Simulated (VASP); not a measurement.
Hg7F16 (a cell with a defect), 23 atoms in the cell. The cell holds a defect, 23 atoms: a = 7.835 Å, b = 7.835 Å, c = 7.835 Å, α = 60.00°, β = 60.00°, γ = 60.00°.  The cell isn't the ideal one: Hg vacancy, charge +0, ions relaxed.

| Quantity | Value |
| --- | --- |
| Program | VASP 6.6.1 |
| Task | single point |
| Functional | PBE |
| Potentials or basis | VASP PAW PBE potentials, release 64 (Hg, F) |
| Cutoff | 520 eV |
| k mesh | 3 × 3 × 3 |
| Occupations | fermi-dirac, width 0.01 eV |
| Spin | collinear spin, typed start |
| Starting moments | [0.0, 0.0, 0.0, 0.0, 0.0, 0.0, 0.0, 0.5, 0.5, 0.5, 0.0, 0.5, 0.0, 0.0, 0.0, 0.0, 0.0, 0.0, 0.5, 0.0, 0.5, 0.5, 0.5] μB |
| Dipole correction | no |
| Further INCAR settings | LREAL = Auto; ALGO = Fast; EDIFF = 1e-06; NBANDS = 119 |

Potentials or basis: VASP PAW PBE potentials, release 64 (Hg, F).

The run is started by

```console
$ cat potpaw_PBE.64/Hg/POTCAR potpaw_PBE.64/F/POTCAR > POTCAR
$ mpirun -np 1 vasp_std > vasp.out
```

Hardware: 1 thread of AMD EPYC 9R45 96-Core Processor (Zen 5), on a shared host.

Estimate the wall time of this run.

Wall time 8 min on 1 thread of AMD EPYC 9R45 96-Core Processor (Zen 5) (shared host), peak memory 0.73 GiB. Counts: scf iterations 21, k points 4.
